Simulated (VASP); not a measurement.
# TbC4 (P-3m1) in VASP: a series of runs

The runs below take TbC4 through single point, relaxation of cell and atoms, with PBE.

Program: VASP 6.6.1. These are calculated values, not measurements. Logs are shortened: lines on timing, memory, paths and dates and some standing lists are left out, and cuts for length are marked.

**1. The cell of the first run**

The structure is trigonal, space group P-3m1 (No. 164). The conventional cell has a = 2.919 Å, b = 2.919 Å, c = 9.387 Å, α = 90.00°, β = 90.00°, γ = 120.00°. Tb (site symmetry -3m) has 6 C at 2.10 Å within 2.8 Å. C (site symmetry 3m) has 3 Tb at 2.10 Å and 12 C at 2.83 to 3.03 Å within 3.1 Å. Within 3.7 Å of C (site symmetry 3m) lie 12 C at 2.83 to 2.92 Å.

The cell was built from a structure type or drawn by symmetry, and may not be a known phase.

**2. Single point, PBE**

Input file INCAR:

```
  ALGO = Normal
  EDIFF = 1E-6
  ENCUT = 600
  GGA = PE
  GGA_COMPAT = F
  ISIF = 2
  ISMEAR = 0
  LASPH = T
  LCHARG = F
  LMAXMIX = 6
  LREAL = F
  LWAVE = F
  NBANDS = 20
  NELM = 200
  PREC = Accurate
  SIGMA = 0.1
```

Input file KPOINTS:

```
k-points
0
Gamma
  6 6 2
```

Input file POSCAR:

```
TbC4
1.0
    2.9192924100      0.0000000000      0.0000000000
   -1.4596462000      2.5281813900      0.0000000000
    0.0000000000      0.0000000000      9.3869303900
Tb C
1 4
Direct
    0.0000000000      0.0000000000      0.0000000000
    0.3333333300      0.6666666700      0.8658552800
    0.3333333300      0.6666666700      0.3767953500
    0.6666666700      0.3333333300      0.1341447200
    0.6666666700      0.3333333300      0.6232046500
```

Potentials or basis: VASP PAW PBE potentials, release 64 (Tb_3, C), 4f in core.

Command:

```sh
cat potpaw_PBE.64/Tb_3/POTCAR potpaw_PBE.64/C/POTCAR > POTCAR
mpirun -np 1 vasp_std > vasp.out
```

OUTCAR:

```text
EDIFF = 1E-6
   ENCUT = 600
   GGA = PE
   ISIF = 2
   ISMEAR = 0
   LASPH = T
   LREAL = F
   NELM = 200
   PREC = Accurate

 ion  position               nearest neighbor table
   1  0.000  0.000  0.000-   2 2.10   4 2.10   2 2.10   4 2.10   4 2.10   2 2.10
   2  0.333  0.667  0.866-   1 2.10   1 2.10   1 2.10
   3  0.333  0.667  0.377-
   4  0.667  0.333  0.134-   1 2.10   1 2.10   1 2.10
   5  0.667  0.333  0.623-

  LATTYP: Found a hexagonal cell.
 ALAT       =     2.9192924100
 C/A-ratio  =     3.2154813810

  Lattice vectors:

 A1 = (   2.9192924100,   0.0000000000,   0.0000000000)
 A2 = (  -1.4596462000,   2.5281813900,   0.0000000000)
 A3 = (   0.0000000000,   0.0000000000,   9.3869303900)

Analysis of symmetry for initial positions (statically):
=====================================================================
 Subroutine PRICEL returns:
 Original cell was already a primitive cell.

 Routine SETGRP: Setting up the symmetry group for a
 hexagonal supercell.

 Subroutine GETGRP returns: Found 12 space group operations
 (whereof 12 operations were pure point group operations)
 out of a pool of 24 trial point group operations.

The static configuration has the point symmetry D_3d.

Analysis of symmetry for dynamics (positions and initial velocities):
=====================================================================
 Subroutine PRICEL returns:
 Original cell was already a primitive cell.

 Routine SETGRP: Setting up the symmetry group for a
 hexagonal supercell.

 Subroutine GETGRP returns: Found 12 space group operations
 (whereof 12 operations were pure point group operations)
 out of a pool of 24 trial point group operations.

The dynamic configuration has the point symmetry D_3d.

 Subroutine INISYM returns: Found 12 space group operations
 (whereof 12 operations are pure point group operations),
 and found     1 'primitive' translations

----------------------------------------------------------------------------------------

                                     Primitive cell

  volume of cell :      69.2802

  direct lattice vectors                    reciprocal lattice vectors
     2.919292410  0.000000000  0.000000000     0.342548762  0.197770619  0.000000000
    -1.459646200  2.528181390  0.000000000     0.000000000  0.395541239  0.000000000
     0.000000000  0.000000000  9.386930390     0.000000000  0.000000000  0.106531098

  length of vectors
     2.919292410  2.919292409  9.386930390     0.395541239  0.395541239  0.106531098

  position of ions in fractional coordinates (direct lattice)
     0.000000000  0.000000000  0.000000000
     0.333333330  0.666666670  0.865855280
     0.333333330  0.666666670  0.376795350
     0.666666670  0.333333330  0.134144720
     0.666666670  0.333333330  0.623204650

  ion indices of the primitive-cell ions
   primitive index   ion index
                 1           1
                 2           2
                 3           3
                 4           4
                 5           5

----------------------------------------------------------------------------------------

 KPOINTS: k-points

Automatic generation of k-mesh.
 Grid dimensions read from file:
 generate k-points for:    6    6    2

 Generating k-lattice:

  Cartesian coordinates                     Fractional coordinates (reciprocal lattice)
     0.057091460  0.032961770  0.000000000     0.166666667  0.000000000  0.000000000
     0.000000000  0.065923540  0.000000000     0.000000000  0.166666667  0.000000000
     0.000000000  0.000000000  0.053265549     0.000000000  0.000000000  0.500000000

  Length of vectors
     0.065923540  0.065923540  0.053265549

  Shift w.r.t. Gamma in fractional coordinates (k-lattice)
     0.000000000  0.000000000  0.000000000

 Subroutine IBZKPT returns following result:
 ===========================================

 Found     14 irreducible k-points:

 Following reciprocal coordinates:
            Coordinates               Weight
  0.000000  0.000000  0.000000      1.000000
  0.166667  0.000000  0.000000      6.000000
  0.333333 -0.000000  0.000000      6.000000
  0.500000  0.000000  0.000000      3.000000
  0.166667  0.166667  0.000000      6.000000
  0.333333  0.166667  0.000000     12.000000
  0.333333  0.333333  0.000000      2.000000
  0.000000  0.000000  0.500000      1.000000
  0.166667  0.000000  0.500000      6.000000
  0.333333 -0.000000  0.500000      6.000000
  0.500000  0.000000  0.500000      3.000000
  0.166667  0.166667  0.500000      6.000000
  0.333333  0.166667  0.500000     12.000000
  0.333333  0.333333  0.500000      2.000000
   k-points           NKPTS =     14   k-points in BZ     NKDIM =     14   number of bands    NBANDS=     20
   number of dos      NEDOS =    301   number of ions     NIONS =      5
   total plane-waves  NPLWV =  46080
   dimension x,y,z NGX =    24 NGY =   24 NGZ =   80
   dimension x,y,z NGXF=    48 NGYF=   48 NGZF=  160
   ions per type =               1   4
   NGX,Y,Z   is equivalent  to a cutoff of  13.67, 13.67, 14.17 a.u.
   NGXF,Y,Z  is equivalent  to a cutoff of  27.33, 27.33, 28.34 a.u.
 SYSTEM =  unknown system
   PREC   = accura    normal or accurate (medium, high low for compatibility)
   ISTART =      0    job   : 0-new  1-cont  2-samecut
   ICHARG =      2    charge: 1-file 2-atom 10-const
   ISPIN  =      1    spin polarized calculation?
   LNONCOLLINEAR =      F non collinear calculations
   LSORBIT =      F    spin-orbit coupling
   LASPH  =      T    aspherical Exc in radial PAW
   ENCUT  =  600.0 eV  44.10 Ry    6.64 a.u.   5.83  5.83 18.75*2*pi/ulx,y,z
   NELM   =    200;   NELMIN=  2; NELMDL= -5     # of ELM steps
   EDIFF  = 0.1E-05   stopping-criterion for ELM
   LREAL  =      F    real-space projection
   EDIFFG = 0.1E-04   stopping-criterion for IOM
   NSW    =      0    number of steps for IOM
   IBRION =     -1    ionic relax: 0-MD 1-quasi-New 2-CG
   NFREE  =      0    steps in history (QN), initial steepest desc. (CG)
   ISIF   =      2    stress and relaxation
   ISYM   =      2    0-nonsym 1-usesym 2-fastsym
   POTIM  = 0.5000    time-step for ionic-motion
   TEBEG  =    0.0;   TEEND  =   0.0 temperature during run
   PSTRESS=    0.0 pullay stress
   NELECT =      25.0000    total number of electrons
   NUPDOWN=      -1.0000    fix difference up-down
   EMIN   =  10.00;   EMAX   =-10.00  energy-range for DOS
   EFERMI =   0.00;   METHOD = LEGACY
   ISMEAR =     0;   SIGMA  =   0.10  broadening in eV -4-tet -1-fermi 0-gaus
   EFERMI_NEDOS =   21; number of points for ismear=-14 and -15
   IALGO  =     38    algorithm
   IMIX   =      4    mixing-type and parameters
     AMIX     =   0.40;   BMIX     =  1.00
     AMIX_MAG =   1.60;   BMIX_MAG =  1.00
  volume/ion in A,a.u.               =      13.86        93.51
  Fermi-wavevector in a.u.,A,eV,Ry     =   1.165516  2.202506 18.482539  1.358428
  Thomas-Fermi vector in A             =   2.302041
   LORBIT       =      0    0 simple, 1 ext, 2 COOP (PROOUT), +10 PAW based schemes
   GGA     = PE    functional components
   LHFCALC =     F    Hartree Fock is set to
   AEXX    =    0.0000 exact exchange contribution
   IVDW    =     0    specifies the selected vdW correction
   LEPSILON=     F    determine dielectric tensor
   LRPA    =     F    only Hartree local field effects (RPA)
 non-spin polarized calculation
 Gauss-broadening in eV      SIGMA  =   0.10
  energy-cutoff  :      600.00
  volume of cell :       69.28
 maximum number of plane-waves:      2336
 NGX is ok and might be reduce to    24
   NGX = 11   NGY = 11   NGZ = 37

 number of electron      25.0000000 magnetization

 Free energy of the ion-electron system (eV)
  ---------------------------------------------------
  ext. energy  EPLUGINS =         0.00000000
  ---------------------------------------------------
  free energy    TOTEN  =       -18.14288158 eV

  energy without entropy =      -18.11639436  energy(sigma->0) =      -18.12963797

 E-fermi :   2.1612     XC(G=0): -10.3606

 val. band max:        2.1514746967   @ k =   0.3333   0.1667   0.5000
 cond. band min:       2.2221419758   @ k =   0.1667   0.1667   0.0000
 fundamental gap:      0.0706672792
 Fermi energy:         2.1612197529

 k-point     1 :       0.0000    0.0000    0.0000
  band No.  band energies     occupation
      1     -19.5746      2.00000
      2     -17.0469      2.00000
      3     -17.0469      2.00000
      4      -9.2205      2.00000
      5      -8.0111      2.00000
      6      -7.3563      2.00000
[... 12 lines left out ...]
     19       5.0509      0.00000
     20       8.0042      0.00000

 k-point     2 :       0.1667    0.0000    0.0000
  band No.  band energies     occupation
      1     -19.3166      2.00000
      2     -18.3062      2.00000
      3     -17.2832      2.00000
      4      -8.5263      2.00000
      5      -7.2432      2.00000
      6      -7.0477      2.00000
[... 12 lines left out ...]
     19       4.8770      0.00000
     20       7.2613      0.00000

 k-point     3 :       0.3333   -0.0000    0.0000
  band No.  band energies     occupation
      1     -20.2219      2.00000
      2     -18.7135      2.00000
      3     -17.7197      2.00000
      4      -7.7349      2.00000
      5      -7.0559      2.00000
      6      -5.8727      2.00000
[... 12 lines left out ...]
     19       4.4988      0.00000
     20       6.2009      0.00000

 k-point     4 :       0.5000    0.0000    0.0000
  band No.  band energies     occupation
      1     -21.0091      2.00000
      2     -18.3715      2.00000
      3     -17.9226      2.00000
      4      -8.3960      2.00000
      5      -5.9770      2.00000
      6      -5.3986      2.00000
[... 199 lines left out ...]
 k-point    13 :       0.3333    0.1667    0.5000
  band No.  band energies     occupation
      1     -20.5893      2.00000
      2     -18.6322      2.00000
      3     -18.3652      2.00000
      4      -7.5493      2.00000
      5      -6.0268      2.00000
      6      -5.5346      2.00000
[... 12 lines left out ...]
     19       4.1792      0.00000
     20       7.0821      0.00000

 k-point    14 :       0.3333    0.3333    0.5000
  band No.  band energies     occupation
      1     -19.9617      2.00000
      2     -19.9617      2.00000
      3     -18.2172      2.00000
      4      -6.3568      2.00000
      5      -6.3568      2.00000
      6      -5.2919      2.00000
[... 12 lines left out ...]
     19       3.8334      0.00000
     20       9.3886      0.00000

------------------------ aborting loop because EDIFF is reached ----------------------------------------

  FORCE on cell =-STRESS in cart. coord.  units (eV):
  Direction    XX          YY          ZZ          XY          YZ          ZX
  --------------------------------------------------------------------------------------
  -------------------------------------------------------------------------------------
  Total       14.6357186     14.6357187      4.2702887      0.0000000     -0.0000000      0.0000000
  in kB      338.4661246    338.4661251     98.7548416      0.0000007     -0.0000000      0.0000000
  external PRESSURE =     258.5623638 kB  Pullay stress =       0.0000000 kB

 VOLUME and BASIS-vectors are now :
 -----------------------------------------------------------------------------
  energy-cutoff  :      600.00
  volume of cell :       69.28
      direct lattice vectors                 reciprocal lattice vectors
     2.919292410  0.000000000  0.000000000     0.342548762  0.197770619  0.000000000
    -1.459646200  2.528181390  0.000000000     0.000000000  0.395541239  0.000000000
     0.000000000  0.000000000  9.386930390     0.000000000  0.000000000  0.106531098

 POSITION                                       TOTAL-FORCE (eV/Angst)
 -----------------------------------------------------------------------------------
      0.00000      0.00000      0.00000        -0.000000      0.000000     -0.000000
     -0.00000      1.68545      8.12772         0.000000      0.000000     -4.989545
     -0.00000      1.68545      3.53695         0.000000     -0.000000      0.360574
      1.45965      0.84273      1.25921         0.000000      0.000000      4.989545
      1.45965      0.84273      5.84998        -0.000000      0.000000     -0.360574
 -----------------------------------------------------------------------------------
    total drift:                               -0.000000     -0.000000     -0.000000

  FREE ENERGIE OF THE ION-ELECTRON SYSTEM (eV)
  ---------------------------------------------------
  free  energy   TOTEN  =       -18.1428815843 eV

  energy  without entropy=      -18.1163943635  energy(sigma->0) =      -18.12963797
```

Wall time 29 s (1 thread of Intel Xeon Platinum 8488C (Sapphire Rapids), shared host); peak memory 0.21 GiB.

Results:

* Free energy: -18.1429 eV
* Pressure: 25.9 GPa
* Largest force: 4.990 eV/Å
* Band gap on the k mesh: zero (an odd number of electrons rules out a gap without spin polarisation)

Forces on the atoms (eV/Å):
```
Tb   0.000  0.000  0.000
C    0.000  0.000 -4.990
C    0.000  0.000  0.361
C    0.000  0.000  4.990
C    0.000  0.000 -0.361
```

Caveat: the k points lie up to 0.41 Å⁻¹ apart, too coarse for converged energies and pressures of a metal; spin-orbit coupling is left out, which moves the levels of the heavy elements; the 4f electrons are frozen in the core, so they carry no moment and show no levels; forces of over 1 eV/Å act on the atoms, so gaps and moduli don't describe the material at rest. Spin polarisation is off, so any magnetic state and its effect on volume and gap are missing.

**3. Relaxation of cell and atoms, PBE**

Input file INCAR:

```
PREC = Accurate
ENCUT = 600
EDIFF = 1E-7
ISMEAR = 0
SIGMA = 0.1
LREAL = F
LASPH = T
NELM = 200
ALGO = Normal
ISIF = 3
LWAVE = F
LCHARG = F
GGA = PE
IBRION = 2
NSW = 90
EDIFFG = -0.04
GGA_COMPAT = F
NELMIN = 4
LMAXMIX = 6
```

Input file KPOINTS:

```
Automatic mesh
0
Gamma
  6 6 2
```

POSCAR is that of step 2.

Potentials or basis: VASP PAW PBE potentials, release 64 (Tb_3, C), 4f in core.

Command:

```sh
cat potpaw_PBE.64/Tb_3/POTCAR potpaw_PBE.64/C/POTCAR > POTCAR
mpirun -np 1 vasp_std > vasp.out
```

Run time: 11 min. Hardware: 1 thread of Intel Xeon Platinum 8488C (Sapphire Rapids), shared host; peak memory 0.23 GiB.

It converged, with:

```yaml
Free_energy: -36.7381 eV
Relaxed_volume: 9.12 Å³/atom
Relaxed_cell: a = 4.398 Å, b = 4.398 Å, c = 2.721 Å, α = 90.00°, β = 90.00°, γ = 120.00°
Space_group_after_relaxing_to_0.1_Å: P6/mmm (No. 191)
Pressure_after_relaxing: -0.3 GPa
Largest_force_after_relaxing: 0.022 eV/Å
Band_gap_on_the_k_mesh: zero (an odd number of electrons rules out a gap without spin polarisation)
```

Forces on the atoms (eV/Å):
```
Tb   0.000  0.000  0.000
C    0.000  0.000 -0.022
C    0.000  0.000 -0.010
C    0.000  0.000  0.022
C    0.000  0.000  0.010
```

Stress tensor (GPa, compression positive):
```
-0.06  0.00  0.00
 0.00 -0.06  0.00
 0.00  0.00 -0.67
```

Final structure:
```
CELL_PARAMETERS angstrom
4.39786 0.00000 0.00000
-2.19893 3.80866 0.00000
0.00000 0.00000 2.72131
ATOMIC_POSITIONS crystal
Tb 0.00000 0.00000 0.00000
C 0.33333 0.66667 0.00312
C 0.33333 0.66667 0.50317
C 0.66667 0.33333 0.99688
C 0.66667 0.33333 0.49683
```

Levels at points of the mesh, in eV from the Fermi level:
```tsv
k point	band 8	band 9	band 10	band 11	band 12	band 13	band 14	band 15	band 16
(0.00, 0.00, 0.00)	-8.45	-8.45	-3.64	-3.64	-0.72	4.02	6.00	6.00	6.96
(0.50, 0.00, 0.00)	-7.55	-7.29	-4.28	-4.12	-0.07	3.35	3.53	5.12	5.95
(0.00, 0.00, 0.50)	-4.28	-4.28	-3.09	-3.09	-2.08	-2.08	0.92	0.92	5.22
(0.50, 0.00, 0.50)	-4.64	-3.06	-2.95	-2.33	-0.79	-0.28	-0.01	1.14	3.40
```

Caveat: the k points lie up to 1.15 Å⁻¹ apart in the final cell, too coarse for converged energies and pressures of a metal; the volume moved by over 15 % at a fixed basis, so the end points are rough; spin-orbit coupling is left out, which moves the levels of the heavy elements; the 4f electrons are frozen in the core, so they carry no moment and show no levels.

The gap in the log of VASP goes by the Fermi energy; the results here count the filled bands.